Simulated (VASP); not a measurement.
**TaC: structure and properties in VASP**

Wanted: the relaxed cell of TaC and its properties. The steps: full relaxation (PBE + D3(BJ)), density, ELF and potential (PBE + D3(BJ)), band structure (PBE + D3(BJ)), total and projected DOS (PBE + D3(BJ)), zone-centre phonons (PBE + D3(BJ)), volume scan with PBE + D3(BJ) and fit for PBE + D3(BJ). The start is a cell from a database of measured crystal structures.

Method: PBE with D3(BJ); plane waves and PAW (Ta_pv, C), in VASP 6.6.1.

Report form: the programs' logs are mostly left out.

The database entry behind the starting cell differs from later determinations by our own check (0.1 to 0.3 % short, probably kX units), so it need not match the best structure at ambient conditions.

## 1. Starting point

Before any relaxation, the start is as follows. It takes space group Fm-3m (No. 225, cubic). The conventional cell has a = 4.446 Å, b = 4.446 Å, c = 4.446 Å, α = 90.00°, β = 90.00°, γ = 90.00°. Nearest to Ta lie 6 C at 2.22 Å. C has 6 Ta at 2.22 Å nearest. Farther neighbours are not listed.

Structure file:

```cif
data_structure
_symmetry_space_group_name_H-M 'P 1'
_symmetry_Int_Tables_number 1
_cell_length_a 3.1438
_cell_length_b 3.1438
_cell_length_c 3.1438
_cell_angle_alpha 60.000
_cell_angle_beta 60.000
_cell_angle_gamma 60.000
_cell_volume 21.97
loop_
_atom_site_label
_atom_site_type_symbol
_atom_site_fract_x
_atom_site_fract_y
_atom_site_fract_z
_atom_site_occupancy
Ta1 Ta 0.00000 0.00000 0.00000 1
C2 C 0.50000 0.50000 0.50000 1
```

## 2. Full relaxation (PBE + D3(BJ))

The start need not lie at this functional's minimum. ISIF = 3 frees volume, shape and positions, and EDIFFG sets the threshold on forces and stress at which the search stops. PBE, the usual starting point, adds the gradient of the density. A dispersion term adds the long-range attraction that semilocal functionals lack. D3 with Becke-Johnson damping keeps a finite attraction at short range.

INCAR

```
SYSTEM = TaC
PREC = Accurate
ENCUT = 520
EDIFF = 1E-06
NELM = 100
ISMEAR = 0
SIGMA = 0.05
LREAL = .FALSE.
ALGO = Normal
GGA = PE
IVDW = 12
NBANDS = 13
LORBIT = 11
LWAVE = .FALSE.
LCHARG = .FALSE.
KPAR = 2
IBRION = 2
NSW = 60
ISIF = 3
EDIFFG = -0.01
```

POSCAR

```
TaC
1.0
    0.0000000000      2.2230000000      2.2230000000
    2.2230000000      0.0000000000      2.2230000000
    2.2230000000      2.2230000000      0.0000000000
Ta C
1 1
Direct
    0.0000000000      0.0000000000      0.0000000000
    0.5000000000      0.5000000000      0.5000000000
```

KPOINTS

```
Automatic mesh
0
Gamma
9 9 9
0 0 0
```

Potentials, in the order of the species: Ta_pv and C (PBE family, release 64).

Command:

```console
> mpirun -np 2 vasp_std
```

The job ended after 7 s (2 MPI ranks of AMD EPYC 9R14 (Zen 4), shared host; peak memory 0.25 GiB).

This run has no spin polarisation. Its electron count is odd, so without a moment it is a metal by construction. The k-mesh is coarse for a metal. Dispersion corrections of this kind ignore metallic screening and tend to overbind metals. The run keeps the 48 symmetry operations of its start, so it cannot find a distortion of lower symmetry.

Little changed from the start: no atom moved by 0.005 Å and no cell edge by 0.1 %.

Numbers from this step:

```yaml
electrons: 15
bands: 13
irreducible_k_points: 35
symmetry_operations: 48
free_energy_toten: -23.10 eV
energy_at_zero_smearing: -23.10 eV
fermi_energy: 8.399 eV
pressure: 0.01971 GPa
metallic: yes
scf_cycles_over_all_ionic_steps: 24
```

It ends with forces that vanish by symmetry and a pressure of 0.02 GPa. The volume lies +0.2 % from that of the database's start.

## 3. Density, ELF and potential (PBE + D3(BJ))

The relaxed cell gets a fresh self-consistent run, on a basis set for its own volume, to fix the density and to check the remaining stress.

Edit INCAR of step 2 so:

```diff
@@ -14,7 +14,5 @@
 LWAVE = .FALSE.
-LCHARG = .FALSE.
-KPAR = 2
-IBRION = 2
-NSW = 60
-ISIF = 3
-EDIFFG = -0.01
+LCHARG = .TRUE.
+ISIF = 2
+LELF = .TRUE.
+LVHAR = .TRUE.
```

POSCAR

```
TaC
1.0
    0.0000000000      2.2243448053      2.2243448053
    2.2243448053      0.0000000000      2.2243448053
    2.2243448053      2.2243448053      0.0000000000
Ta C
1 1
Direct
    0.0000000000      0.0000000000      0.0000000000
    0.5000000000      0.5000000000      0.5000000000
```

KPOINTS is that of step 2.

Command:

```console
> mpirun -np 2 vasp_std
```

Run time: 4.6 s. Hardware: 2 MPI ranks; peak memory 0.21 GiB.

This step gave:

- SCF cycles: 12
- bands: 14
- pressure: 0.01292 GPa

Valence electrons inside each PAW sphere by angular momentum. Sphere charges, by row:

| atom | s (e) | p (e) | d (e) | tot (e) |
| --- | --- | --- | --- | --- |
| Ta1 | 0.304 | 6.278 | 2.384 | 8.967 |
| C2 | 0.865 | 1.593 | 0 | 2.458 |

Electrostatic potential energy in the ac plane of the conventional cell at fractional y = 0.000, with atoms of Ta and C within 0.2 Å of it. With pseudopotentials it is smooth inside the atoms' cores, unlike the true potential.

Ten even steps from '_' (-43 eV) to '@' (-2 eV), each cell a mean:
```
====**##%%==__::__%%%%**++==
++++**%%@@%%==--**@@@@##**++
**##%%@@@@@@%%%%@@@@@@%%##**
%%%%@@@@@@%%####%%@@@@@@@@%%
##%%@@@@%%********##@@@@@@%%
__--%%%%##++====++**%%@@**__
**__##%%**++==--==**##%%--::
::__%%%%**++======**##%%==__
--**@@@@##**++++++**%%@@%%==
%%@@@@@@%%##****##%%@@@@@@%%
##%%@@@@@@@@%%%%%%@@@@@@%%##
****##@@@@@@%%##%%@@@@%%****
==++**%%@@**____--%%%%##++==
--==**##%%--::**__##%%**++==
```
Columns run along a (4.4 Å; values clipped at the 3rd and 97th percentile), rows up along c (4.4 Å), edges of the conventional cell, whose origin can differ from the input's. Atoms in or near the plane, at fractional coordinates: Ta at (0.00, 0.00), Ta at (0.50, 0.50), C at (0.50, 0.00), C at (0.00, 0.50).

Valence density in the ac plane of the conventional cell at fractional y = 0.000, with atoms of Ta and C within 0.2 Å of it. It is the smooth field of the valence electrons, not physical close to the nuclei.

Ten even steps from '_' (0.3 e/Å³) to '@' (4.3 e/Å³), each cell a mean:
```
@@##--____::------..__..++%%
++==..____..::::..______::++
....__________..__________..
____________________________
....______..----::________..
--::..__..==##%%++::____..--
----..__..++@@@@%%--__..::--
----..__..++%%@@##--____::--
::..______::++++==..____..::
..__________......__________
____________________________
--::________......______..--
%%++::____..----::..__..==##
@@%%--__..::------..__..++@@
```
Columns run along a (4.4 Å), rows up along c (4.4 Å), edges of the conventional cell, whose origin can differ from the input's. Atoms in or near the plane, at fractional coordinates: Ta at (0.00, 0.00), Ta at (0.50, 0.50), C at (0.50, 0.00), C at (0.00, 0.50).

ELF in the ac plane of the conventional cell at fractional y = 0.000, with atoms of Ta and C within 0.2 Å of it. It is the smooth field of the valence electrons, not physical close to the nuclei.

Ten even steps from '0' (0.01) to '9' (0.76), each cell a mean:
```
02537953895441
45437999994344
43235777764234
54433334323445
99842455432699
69943522343798
16954400254793
38954410253795
99943444543799
77642344323577
43234455443333
54326999984245
23437986994352
02547931695440
```
Columns run along a (4.4 Å), rows up along c (4.4 Å), edges of the conventional cell, whose origin can differ from the input's. Atoms in or near the plane, at fractional coordinates: Ta at (0.00, 0.00), Ta at (0.50, 0.50), C at (0.50, 0.00), C at (0.00, 0.50).

In this run the pressure is 0.01 GPa, small enough to go on.

## 4. Band structure (PBE + D3(BJ))

The mesh alone shows little of the dispersion and can miss band extrema, so KPOINTS_OPT adds a path through the symmetry points after the self-consistent cycle.

INCAR

```
SYSTEM = TaC
PREC = Accurate
ENCUT = 520
EDIFF = 1E-06
NELM = 100
ISMEAR = 0
SIGMA = 0.05
LREAL = .FALSE.
ALGO = Normal
GGA = PE
IVDW = 12
NBANDS = 19
LORBIT = 11
LWAVE = .FALSE.
LCHARG = .FALSE.
KPAR = 2
```

POSCAR is that of step 3.

KPOINTS is that of step 3.

KPOINTS_OPT

```
Line mode
16
Line-mode
Reciprocal
  0.00000000   0.00000000   0.00000000 GAMMA
  0.50000000   0.00000000   0.50000000 X

  0.50000000   0.00000000   0.50000000 X
  0.50000000   0.25000000   0.75000000 W

  0.50000000   0.25000000   0.75000000 W
  0.37500000   0.37500000   0.75000000 K

  0.37500000   0.37500000   0.75000000 K
  0.00000000   0.00000000   0.00000000 GAMMA

  0.00000000   0.00000000   0.00000000 GAMMA
  0.50000000   0.50000000   0.50000000 L

  0.50000000   0.50000000   0.50000000 L
  0.62500000   0.25000000   0.62500000 U

  0.62500000   0.25000000   0.62500000 U
  0.50000000   0.25000000   0.75000000 W

  0.50000000   0.25000000   0.75000000 W
  0.50000000   0.50000000   0.50000000 L

  0.50000000   0.50000000   0.50000000 L
  0.37500000   0.37500000   0.75000000 K

  0.62500000   0.25000000   0.62500000 U
  0.50000000   0.00000000   0.50000000 X
```

Command:

```console
> mpirun -np 2 vasp_std
```

Run time: 14 s. Hardware: 2 MPI ranks; peak memory 0.27 GiB; 26 s of CPU time.

Spin-orbit coupling is off here; with elements this heavy it splits and shifts levels by tenths of an eV or more.

This step gave:

```
SCF cycles : 13
bands      : 19
pressure   : 0.01910 GPa
```

Electronic bands along the path, in eV, zero at the Fermi level; # counts the bands kept:

| point | #1 | #2 | #3 | #4 | #5 | #6 | #7 |
| --- | --- | --- | --- | --- | --- | --- | --- |
| Γ | -1.31 | -1.31 | -1.31 | -0.41 | -0.41 | -0.41 | 0.69 |
| 0.53 of the way | -6.04 | -3.38 | -2.36 | -2.36 | 1.68 | 3.46 | 3.46 |
| X | -4.57 | -4.54 | -1.71 | -1.71 | 2.66 | 4.15 | 4.15 |
| 0.53 of the way | -4.85 | -4.76 | -3.92 | -0.45 | 3.48 | 4.15 | 4.29 |
| W | -5.26 | -4.96 | -4.96 | 1.67 | 1.67 | 4.16 | 5.04 |
| 0.47 of the way | -5.64 | -4.90 | -4.42 | 0.40 | 2.65 | 4.14 | 5.46 |
| K | -5.88 | -4.86 | -3.80 | -0.57 | 3.20 | 4.05 | 6.36 |
| 0.53 of the way | -5.69 | -4.51 | -4.14 | -0.04 | 2.04 | 2.08 | 3.70 |
| Γ | -1.31 | -1.31 | -1.31 | -0.41 | -0.41 | -0.41 | 0.69 |
| 0.47 of the way | -4.90 | -3.88 | -3.88 | 0.28 | 0.28 | 0.97 | 5.47 |
| L | -8.72 | -5.46 | -5.46 | 2.77 | 2.77 | 3.77 | 5.46 |
| 0.53 of the way | -7.60 | -5.09 | -4.86 | 1.26 | 2.73 | 3.41 | 7.39 |
| U | -5.88 | -4.86 | -3.80 | -0.57 | 3.20 | 4.05 | 6.36 |
| 0.47 of the way | -5.69 | -4.89 | -4.31 | 0.21 | 2.76 | 4.13 | 5.59 |
| W | -5.26 | -4.96 | -4.96 | 1.67 | 1.67 | 4.16 | 5.04 |
| 0.47 of the way | -7.29 | -5.04 | -4.76 | 1.65 | 1.84 | 3.73 | 7.41 |
| L | -8.72 | -5.46 | -5.46 | 2.77 | 2.77 | 3.77 | 5.46 |
| 0.53 of the way | -7.60 | -5.09 | -4.86 | 1.26 | 2.73 | 3.41 | 7.39 |
| K | -5.88 | -4.86 | -3.80 | -0.57 | 3.20 | 4.05 | 6.36 |
| jump to U | -5.88 | -4.86 | -3.80 | -0.57 | 3.20 | 4.05 | 6.36 |
| 0.47 of the way | -4.88 | -4.68 | -2.62 | -1.54 | 3.86 | 4.05 | 4.15 |
| X | -4.57 | -4.54 | -1.71 | -1.71 | 2.66 | 4.15 | 4.15 |

Of the projections kept (Ta, C), the largest for each band there; the rest of the weight can lie on other orbitals:

| point | #1 | #2 | #3 | #4 | #5 | #6 | #7 |
| --- | --- | --- | --- | --- | --- | --- | --- |
| Γ | Ta 1.00 | Ta 1.00 | Ta 1.00 | C 0.94 | C 0.94 | C 0.94 | Ta 1.00 |
| X | C 0.56 | Ta 1.00 | C 0.80 | C 0.80 | Ta 1.00 | Ta 1.00 | Ta 1.00 |
| W | Ta 0.54 | Ta 0.64 | Ta 0.64 | Ta 0.68 | Ta 0.68 | Ta 1.00 | Ta 0.98 |
| K | Ta 0.67 | Ta 0.55 | Ta 0.52 | Ta 0.72 | Ta 1.00 | Ta 0.82 | Ta 0.82 |
| Γ | Ta 1.00 | Ta 1.00 | Ta 1.00 | C 0.94 | C 0.94 | C 0.94 | Ta 1.00 |
| L | Ta 0.68 | Ta 0.62 | Ta 0.62 | Ta 0.96 | Ta 0.96 | Ta 0.80 | Ta 0.59 |

There is no gap at this level.

## 5. Total and projected DOS (PBE + D3(BJ))

Here the states are counted by energy and projected on the atoms. The mesh is finer than in the run before.

Edit INCAR of step 4 so:

```diff
@@ -5,3 +5,3 @@
 NELM = 100
-ISMEAR = 0
+ISMEAR = -5
 SIGMA = 0.05
@@ -16 +16,2 @@
 KPAR = 2
+NEDOS = 2001
```

POSCAR is that of step 4.

KPOINTS

```
Automatic mesh
0
Gamma
13 13 13
0 0 0
```

Command:

```console
> mpirun -np 2 vasp_std
```

The job ended after 10 s (2 MPI ranks; peak memory 0.29 GiB).

With tetrahedra the forces and stress of a metal are not exact derivatives of the energy.

This step gave:

```
irreducible k-points   : 84
free energy (TOTEN)    : -23.12 eV
Fermi energy           : 8.481 eV
pressure               : -0.2217 GPa
DOS at the Fermi level : 0.6227 states/eV/cell
```

The density of states has structure finer than the step of the table below, so its rows give means over 1 eV, whole bins alone (the curve runs from -12.0 to 7.96 eV). Peaks (eV: height): total -5.0: 6.38, 3.4: 2.31, 4.0: 3.37, 7.7: 1.58; Ta d -5.0: 1.70, 2.7: 1.52, 3.4: 1.53, 4.0: 2.76; C p -5.0: 1.40, 3.4: 0.281; Ta p -11.4: 0.0783, -5.0: 0.608, 7.7: 0.0881; Ta s -7.2: 0.0842, 3.4: 0.09, 5.1: 0.0727, 7.0: 0.0818.

States under -12.0 eV and over 8.0 eV are left out. The density of states by energy, zero at the Fermi level; means over each step; values in states/eV/cell:

| energy (eV) | total | Ta d | C p | Ta p | Ta s | C s |
| --- | --- | --- | --- | --- | --- | --- |
| -11 | 0.420 | 0.0349 | 0.00235 | 0.0326 | 0.00882 | 0.182 |
| -10 | 1.1e-4 | 0 | 0 | 0 | 0 | 0 |
| -9 | 0.0115 | 0.00211 | 0.00196 | 1.2e-4 | 0.00178 | 2.6e-4 |
| -8 | 0.255 | 0.0496 | 0.0458 | 0.00521 | 0.0339 | 0.00615 |
| -7 | 0.732 | 0.157 | 0.147 | 0.0227 | 0.0750 | 0.0161 |
| -6 | 0.686 | 0.153 | 0.152 | 0.0353 | 0.0460 | 0.0125 |
| -5 | 2.73 | 0.873 | 0.630 | 0.164 | 0.00959 | 0.0108 |
| -4 | 1.04 | 0.364 | 0.257 | 0.0357 | 0.00488 | 0.00457 |
| -3 | 0.459 | 0.139 | 0.131 | 0.0193 | 0.00190 | 0.00178 |
| -2 | 0.279 | 0.0842 | 0.0749 | 0.0138 | 0.00120 | 9.1e-4 |
| -1 | 0.521 | 0.234 | 0.0899 | 0.0129 | 0.00535 | 0.00325 |
| 0 | 0.629 | 0.338 | 0.0824 | 0.00725 | 0.00796 | 0.00476 |
| 1 | 0.882 | 0.524 | 0.0982 | 0.00568 | 0.0124 | 0.00862 |
| 2 | 1.17 | 0.782 | 0.107 | 0.00593 | 0.0127 | 0.0116 |
| 3 | 1.77 | 1.25 | 0.166 | 0.00860 | 0.0338 | 0.0121 |
| 4 | 1.51 | 1.10 | 0.150 | 0.0121 | 0.0316 | 0.0130 |
| 5 | 0.588 | 0.325 | 0.0719 | 0.0157 | 0.0367 | 0.0226 |
| 6 | 0.617 | 0.301 | 0.0743 | 0.0244 | 0.0343 | 0.0389 |
| 7 | 1.07 | 0.497 | 0.0949 | 0.0498 | 0.0536 | 0.113 |

The finer mesh and the other smearing move the Fermi level by +0.08 eV from the 9×9×9 run, one measure of the sampling error in the zero of the bands above. Of the states within 0.3 eV of the Fermi level, the largest shares in the PAW spheres are Ta d 54 % and C p 13 %. The rest lies in smaller channels or between the spheres.

## 6. Zone-centre phonons (PBE + D3(BJ))

Zone-centre modes test whether the atoms sit at a minimum within this cell. IBRION = 6 takes the force constants from differences of forces between displaced cells, so the forces must be tight.

INCAR

```
SYSTEM = TaC
PREC = Accurate
ENCUT = 520
EDIFF = 1E-08
NELM = 100
ISMEAR = 1
SIGMA = 0.2
LREAL = .FALSE.
ALGO = Normal
GGA = PE
IVDW = 12
NBANDS = 13
LORBIT = 11
LWAVE = .FALSE.
LCHARG = .FALSE.
KPAR = 2
IBRION = 6
NFREE = 2
POTIM = 0.015
ISIF = 2
NSW = 1
```

POSCAR is that of step 5.

KPOINTS

```
Automatic mesh
0
Gamma
15 15 15
0 0 0
```

Command:

```console
> mpirun -np 2 vasp_std
```

It took 65 s on 2 MPI ranks; peak memory 0.49 GiB.

The last energy, forces, stress and levels in OUTCAR belong to the last displaced cell, not to the cell of POSCAR.

Numbers from this step:

- bands: 13
- irreducible k-points: 120
- pressure of the cell: -0.1470 GPa
- largest force of the cell: 0 eV/Å

The modes at Γ (shares of kinetic energy by element, %):

| mode | frequency (cm⁻¹) | symmetry | Ta % | C % |
| --- | --- | --- | --- | --- |
| 1 | 0.0 | acoustic | 94 | 6 |
| 2 | 0.0 | acoustic | 94 | 6 |
| 3 | 0.0 | acoustic | 94 | 6 |
| 4 | 561.3 | T1u | 6 | 94 |
| 5 | 561.3 | T1u | 6 | 94 |
| 6 | 561.3 | T1u | 6 | 94 |

Displacements in mode 6 (561.3 cm⁻¹), the largest set to 1:
```
Ta1  0.00  0.07  0.00
C2   0.00 -1.00  0.00
```

The three acoustic modes come out at zero, and all others are real. By the characters of their eigenvectors the optical modes sort into (cm⁻¹) infrared active: T1u 561.

## 7. Volume scan with PBE + D3(BJ)

An equation of state needs energies on both sides of the minimum, all on one mesh and cutoff.

INCAR

```
SYSTEM = TaC
PREC = Accurate
ENCUT = 520
EDIFF = 1E-06
NELM = 100
ISMEAR = 0
SIGMA = 0.05
LREAL = .FALSE.
ALGO = Normal
GGA = PE
IVDW = 12
NBANDS = 13
LORBIT = 11
LWAVE = .FALSE.
LCHARG = .FALSE.
KPAR = 2
ISIF = 2
```

POSCAR

```
TaC
1.0
    0.0000000000      2.1789372723      2.1789372723
    2.1789372723      0.0000000000      2.1789372723
    2.1789372723      2.1789372723      0.0000000000
Ta C
1 1
Direct
    0.0000000000      0.0000000000      0.0000000000
    0.5000000000      0.5000000000      0.5000000000
```

KPOINTS

```
Automatic mesh
0
Gamma
9 9 9
0 0 0
```

Command:

```console
> mpirun -np 2 vasp_std
```

It took 4 s on 2 MPI ranks; peak memory 0.25 GiB.

The scan keeps the cell's shape and the fractional positions fixed.

This step gave:

```yaml
irreducible_k_points: 35
free_energy_toten: -23.01 eV
energy_at_zero_smearing: -23.01 eV
fermi_energy: 9.034 eV
pressure: 24.02 GPa
```

The pressure here is 24.02 GPa.

(Part 1 of 2 ends here.)

[Lines on the potential files, build, host, timing and source positions are cut from VASP's logs without a mark.]

[Logs are printed without paths, hosts, clocks, repeated set-up lines and the standing remarks that a program may print on its own settings, such as how far it seeks lower states.]

[Hosts, paths, dates, database ids (printed as entryN), source tags and the programs' standing remarks are cut or masked in the printed files.]

[A measured line is paired with the nearest computed mode of its activity, which favours agreement.]

[In band tables of VASP the shares of atoms and orbitals are scaled to a sum of 1 inside the atoms' spheres.]
